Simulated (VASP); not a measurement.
# YRh (Pm-3m) in VASP: a series of runs

The runs below take YRh through electric field gradients, with r2SCAN.

All numbers are computed with VASP 6.6.1; they aren't measurements. Logs are shortened: lines on timing, memory, paths and dates and some standing lists are left out, and cuts for length are marked.

**1. The cell of the first run**

It takes space group Pm-3m (No. 221, cubic). The conventional cell has a = 3.440 Å, b = 3.440 Å, c = 3.440 Å, α = 90.00°, β = 90.00°, γ = 90.00°. Within 3.9 Å of Y (site symmetry m-3m) lie 8 Rh at 2.98 Å and 6 Y at 3.44 Å. Within 3.9 Å of Rh (site symmetry m-3m) lie 8 Y at 2.98 Å and 6 Rh at 3.44 Å.

**2. Electric field gradients, r2SCAN (20.36 Å³/atom)**

The input, POSCAR:

```
YRh
1.0
    3.4404852064      0.0000000000      0.0000000000
    0.0000000000      3.4404852064      0.0000000000
    0.0000000000      0.0000000000      3.4404852064
Y Rh
1 1
Direct
    0.5000000000      0.5000000000      0.5000000000
    0.0000000000      0.0000000000      0.0000000000
```

The input, INCAR.step1:

```
PREC = Accurate ; ENCUT = 520
ISMEAR = -1 ; SIGMA = 0.08
LREAL = False ; LASPH = True
NELM = 100 ; NBANDS = 20
GGA = PE ; ALGO = Normal
EDIFF = 1E-4 ; LWAVE = True
LCHARG = False
```

The input, INCAR.step2:

```
PREC = Accurate ; ENCUT = 520
EDIFF = 1E-8 ; ISMEAR = -1
SIGMA = 0.08 ; LREAL = False
LASPH = True ; NELM = 100
ALGO = Normal ; ISIF = 2
LWAVE = False ; LCHARG = False
METAGGA = R2SCAN ; LMIXTAU = True
LEFG = True ; NBANDS = 20
ISTART = 1
```

The input, KPOINTS:

```
Automatic mesh
0
Gamma
  12 12 12
```

Potentials or basis: VASP PAW PBE potentials, release 64 (Y_sv, Rh_pv).

Launch:

```sh
> cat potpaw_PBE.64/Y_sv/POTCAR potpaw_PBE.64/Rh_pv/POTCAR > POTCAR
> cp INCAR.step1 INCAR
> mpirun -np 1 vasp_std > vasp.out
> cp INCAR.step2 INCAR
> mpirun -np 1 vasp_std > vasp.out
```

OUTCAR:

```text
PREC = Accurate
   ENCUT = 520
   EDIFF = 1E-8
   ISMEAR = -1
   LREAL = False
   LASPH = True
   NELM = 100
   ISIF = 2
   METAGGA = R2SCAN
   ISTART = 1

 ion  position               nearest neighbor table
   1  0.500  0.500  0.500-   2 2.98   2 2.98   2 2.98   2 2.98   2 2.98   2 2.98   2 2.98   2 2.98

   2  0.000  0.000  0.000-   1 2.98   1 2.98   1 2.98   1 2.98   1 2.98   1 2.98   1 2.98   1 2.98

  LATTYP: Found a simple cubic cell.
 ALAT       =     3.4404852064

  Lattice vectors:

 A1 = (   3.4404852064,   0.0000000000,   0.0000000000)
 A2 = (   0.0000000000,   3.4404852064,   0.0000000000)
 A3 = (   0.0000000000,   0.0000000000,   3.4404852064)

Analysis of symmetry for initial positions (statically):
=====================================================================
 Subroutine PRICEL returns:
 Original cell was already a primitive cell.

 Routine SETGRP: Setting up the symmetry group for a
 simple cubic supercell.

 Subroutine GETGRP returns: Found 48 space group operations
 (whereof 48 operations were pure point group operations)
 out of a pool of 48 trial point group operations.

The static configuration has the point symmetry O_h .

Analysis of symmetry for dynamics (positions and initial velocities):
=====================================================================
 Subroutine PRICEL returns:
 Original cell was already a primitive cell.

 Routine SETGRP: Setting up the symmetry group for a
 simple cubic supercell.

 Subroutine GETGRP returns: Found 48 space group operations
 (whereof 48 operations were pure point group operations)
 out of a pool of 48 trial point group operations.

The dynamic configuration has the point symmetry O_h .

 Subroutine INISYM returns: Found 48 space group operations
 (whereof 48 operations are pure point group operations),
 and found     1 'primitive' translations

----------------------------------------------------------------------------------------

                                     Primitive cell

  volume of cell :      40.7248

  direct lattice vectors                    reciprocal lattice vectors
     3.440485206  0.000000000  0.000000000     0.290656678  0.000000000  0.000000000
     0.000000000  3.440485206  0.000000000     0.000000000  0.290656678  0.000000000
     0.000000000  0.000000000  3.440485206     0.000000000  0.000000000  0.290656678

  length of vectors
     3.440485206  3.440485206  3.440485206     0.290656678  0.290656678  0.290656678

  position of ions in fractional coordinates (direct lattice)
     0.500000000  0.500000000  0.500000000
     0.000000000  0.000000000  0.000000000

  ion indices of the primitive-cell ions
   primitive index   ion index
                 1           1
                 2           2

----------------------------------------------------------------------------------------

 KPOINTS: Automatic mesh

Automatic generation of k-mesh.
 Grid dimensions read from file:
 generate k-points for:   12   12   12

 Generating k-lattice:

  Cartesian coordinates                     Fractional coordinates (reciprocal lattice)
     0.024221390  0.000000000  0.000000000     0.083333333  0.000000000  0.000000000
     0.000000000  0.024221390  0.000000000     0.000000000  0.083333333  0.000000000
     0.000000000  0.000000000  0.024221390     0.000000000  0.000000000  0.083333333

  Length of vectors
     0.024221390  0.024221390  0.024221390

  Shift w.r.t. Gamma in fractional coordinates (k-lattice)
     0.000000000  0.000000000  0.000000000

 Subroutine IBZKPT returns following result:
 ===========================================

 Found     84 irreducible k-points:

 Following reciprocal coordinates:
            Coordinates               Weight
  0.000000  0.000000  0.000000      1.000000
  0.083333  0.000000  0.000000      6.000000
  0.166667  0.000000  0.000000      6.000000
  0.250000  0.000000  0.000000      6.000000
  0.333333  0.000000  0.000000      6.000000
  0.416667  0.000000  0.000000      6.000000
[... 16 lines left out ...]
  0.333333  0.333333  0.000000     12.000000
  0.416667  0.333333  0.000000     24.000000
 [... further k-points ...]
   k-points           NKPTS =     84   k-points in BZ     NKDIM =     84   number of bands    NBANDS=     20
   number of dos      NEDOS =    301   number of ions     NIONS =      2
   total plane-waves  NPLWV =  21952
   dimension x,y,z NGX =    28 NGY =   28 NGZ =   28
   dimension x,y,z NGXF=    56 NGYF=   56 NGZF=   56
   ions per type =               1   1
   NGX,Y,Z   is equivalent  to a cutoff of  13.53, 13.53, 13.53 a.u.
   NGXF,Y,Z  is equivalent  to a cutoff of  27.06, 27.06, 27.06 a.u.
 SYSTEM =  unknown system
   PREC   = accura    normal or accurate (medium, high low for compatibility)
   ISTART =      1    job   : 0-new  1-cont  2-samecut
   ICHARG =      0    charge: 1-file 2-atom 10-const
   ISPIN  =      1    spin polarized calculation?
   LNONCOLLINEAR =      F non collinear calculations
   LSORBIT =      F    spin-orbit coupling
   LASPH  =      T    aspherical Exc in radial PAW
   ENCUT  =  520.0 eV  38.22 Ry    6.18 a.u.   6.40  6.40  6.40*2*pi/ulx,y,z
   NELM   =    100;   NELMIN=  2; NELMDL=  0     # of ELM steps
   EDIFF  = 0.1E-07   stopping-criterion for ELM
   LREAL  =      F    real-space projection
   EDIFFG = 0.1E-06   stopping-criterion for IOM
   NSW    =      0    number of steps for IOM
   IBRION =     -1    ionic relax: 0-MD 1-quasi-New 2-CG
   NFREE  =      0    steps in history (QN), initial steepest desc. (CG)
   ISIF   =      2    stress and relaxation
   ISYM   =      2    0-nonsym 1-usesym 2-fastsym
   POTIM  = 0.5000    time-step for ionic-motion
   TEBEG  =    0.0;   TEEND  =   0.0 temperature during run
   PSTRESS=    0.0 pullay stress
   NELECT =      26.0000    total number of electrons
   NUPDOWN=      -1.0000    fix difference up-down
   EMIN   =  10.00;   EMAX   =-10.00  energy-range for DOS
   EFERMI =   0.00;   METHOD = LEGACY
   ISMEAR =    -1;   SIGMA  =   0.08  broadening in eV -4-tet -1-fermi 0-gaus
   EFERMI_NEDOS =   21; number of points for ismear=-14 and -15
   IALGO  =     38    algorithm
   IMIX   =      4    mixing-type and parameters
     AMIX     =   0.40;   BMIX     =  1.00
     AMIX_MAG =   1.60;   BMIX_MAG =  1.00
  volume/ion in A,a.u.               =      20.36       137.41
  Fermi-wavevector in a.u.,A,eV,Ry     =   1.409655  2.663862 27.036517  1.987128
  Thomas-Fermi vector in A             =   2.531689
   LORBIT       =      0    0 simple, 1 ext, 2 COOP (PROOUT), +10 PAW based schemes
   METAGGA = R2SCAN    functional components
   LHFCALC =     F    Hartree Fock is set to
   AEXX    =    0.0000 exact exchange contribution
   IVDW    =     0    specifies the selected vdW correction
   LEPSILON=     F    determine dielectric tensor
   LRPA    =     F    only Hartree local field effects (RPA)
 non-spin polarized calculation
  energy-cutoff  :      520.00
  volume of cell :       40.72
 maximum number of plane-waves:      1109
 NGX is ok and might be reduce to    28
   NGX = 13   NGY = 13   NGZ = 13

 number of electron      26.0000002 magnetization

 Free energy of the ion-electron system (eV)
  ---------------------------------------------------
  ext. energy  EPLUGINS =         0.00000000
  ---------------------------------------------------
  free energy    TOTEN  =       -46.21605207 eV

  energy without entropy =      -46.19300692  energy(sigma->0) =      -46.20452949

 E-fermi :   6.4588     XC(G=0): -12.3687

 val. band max:        6.4087970131   @ k =   0.5000   0.3333   0.2500
 cond. band min:       6.4699236389   @ k =   0.5000   0.2500   0.2500
 fundamental gap:      0.0611266258
 Fermi energy:         6.4587884390

 k-point     1 :       0.0000    0.0000    0.0000
  band No.  band energies     occupation
      1     -40.8634      2.00000
      2     -40.8634      2.00000
      3     -40.8634      2.00000
      4     -37.3297      2.00000
      5     -16.4845      2.00000
      6     -16.4845      2.00000
[... 12 lines left out ...]
     19      14.5761      0.00000
     20      14.5761      0.00000

 k-point     2 :       0.0833    0.0000    0.0000
  band No.  band energies     occupation
      1     -40.8660      2.00000
      2     -40.8632      2.00000
      3     -40.8632      2.00000
      4     -37.3262      2.00000
      5     -16.5201      2.00000
      6     -16.4825      2.00000
[... 498 lines left out ...]
 k-point    24 :       0.4167    0.3333    0.0000
  band No.  band energies     occupation
      1     -40.8920      2.00000
      2     -40.8843      2.00000
      3     -40.8588      2.00000
      4     -37.2607      2.00000
      5     -16.8865      2.00000
      6     -16.7892      2.00000
[... 12 lines left out ...]
     19      13.3160      0.00000
     20      17.1207      0.00000

 [... further k-points ...]

------------------------ aborting loop because EDIFF is reached ----------------------------------------

  FORCE on cell =-STRESS in cart. coord.  units (eV):
  Direction    XX          YY          ZZ          XY          YZ          ZX
  --------------------------------------------------------------------------------------
  -------------------------------------------------------------------------------------
  Total       -0.5467752     -0.5467752     -0.5467752     -0.0000000     -0.0000000      0.0000000
  in kB      -21.5109836    -21.5109836    -21.5109836     -0.0000000     -0.0000000      0.0000000
  external PRESSURE =     -21.5109836 kB  Pullay stress =       0.0000000 kB

 VOLUME and BASIS-vectors are now :
 -----------------------------------------------------------------------------
  energy-cutoff  :      520.00
  volume of cell :       40.72
      direct lattice vectors                 reciprocal lattice vectors
     3.440485206  0.000000000  0.000000000     0.290656678  0.000000000  0.000000000
     0.000000000  3.440485206  0.000000000     0.000000000  0.290656678  0.000000000
     0.000000000  0.000000000  3.440485206     0.000000000  0.000000000  0.290656678

 POSITION                                       TOTAL-FORCE (eV/Angst)
 -----------------------------------------------------------------------------------
      1.72024      1.72024      1.72024         0.000000      0.000000      0.000000
      0.00000      0.00000      0.00000         0.000000      0.000000      0.000000
 -----------------------------------------------------------------------------------
    total drift:                               -0.000000      0.000000      0.000000

  FREE ENERGIE OF THE ION-ELECTRON SYSTEM (eV)
  ---------------------------------------------------
  free  energy   TOTEN  =       -46.2160520657 eV

  energy  without entropy=      -46.1930069165  energy(sigma->0) =      -46.20452949

 Electric field gradients (V/A^2)
---------------------------------------------------------------------
 ion       V_xx      V_yy      V_zz      V_xy      V_xz      V_yz
---------------------------------------------------------------------
   1       0.000    -0.000    -0.000     0.000    -0.000     0.000
   2      -0.000    -0.000    -0.000     0.000    -0.000    -0.000
---------------------------------------------------------------------

 Electric field gradients after diagonalization (V/A^2)
 (convention: |V_zz| > |V_xx| > |V_yy|)
----------------------------------------------------------------------
 ion       V_xx      V_yy      V_zz     asymmetry (V_yy - V_xx)/ V_zz
----------------------------------------------------------------------
   1      -0.000    -0.000     0.000       0.055
   2      -0.000    -0.000    -0.000      -0.555
----------------------------------------------------------------------

           NMR quadrupolar parameters

 Cq : quadrupolar parameter    Cq=e*Q*V_zz/h
 eta: asymmetry parameters     (V_yy - V_xx)/ V_zz
 Q  : nuclear electric quadrupole moment in mb (millibarn)
----------------------------------------------------------------------
 ion       Cq(MHz)       eta       Q (mb)
----------------------------------------------------------------------
   1       0.000       0.055       1.000
   2      -0.000      -0.555       1.000
----------------------------------------------------------------------
```

Run time: 3.7 min. Hardware: 1 thread of Intel Xeon Platinum 8488C (Sapphire Rapids), shared host; peak memory 0.23 GiB.

Results:

```yaml
Free_energy: -46.2161 eV
Pressure: -2.2 GPa
Band_gap_on_the_k_mesh: zero (bands 13 and 14 overlap by 0.90 eV)
Largest_electric_field_gradient_by_atom: zero within the noise of the run
```

Caveat: the PAW data sets were made with another functional, which shifts forces and pressure a little.

(Continued in part 2 of 2.)
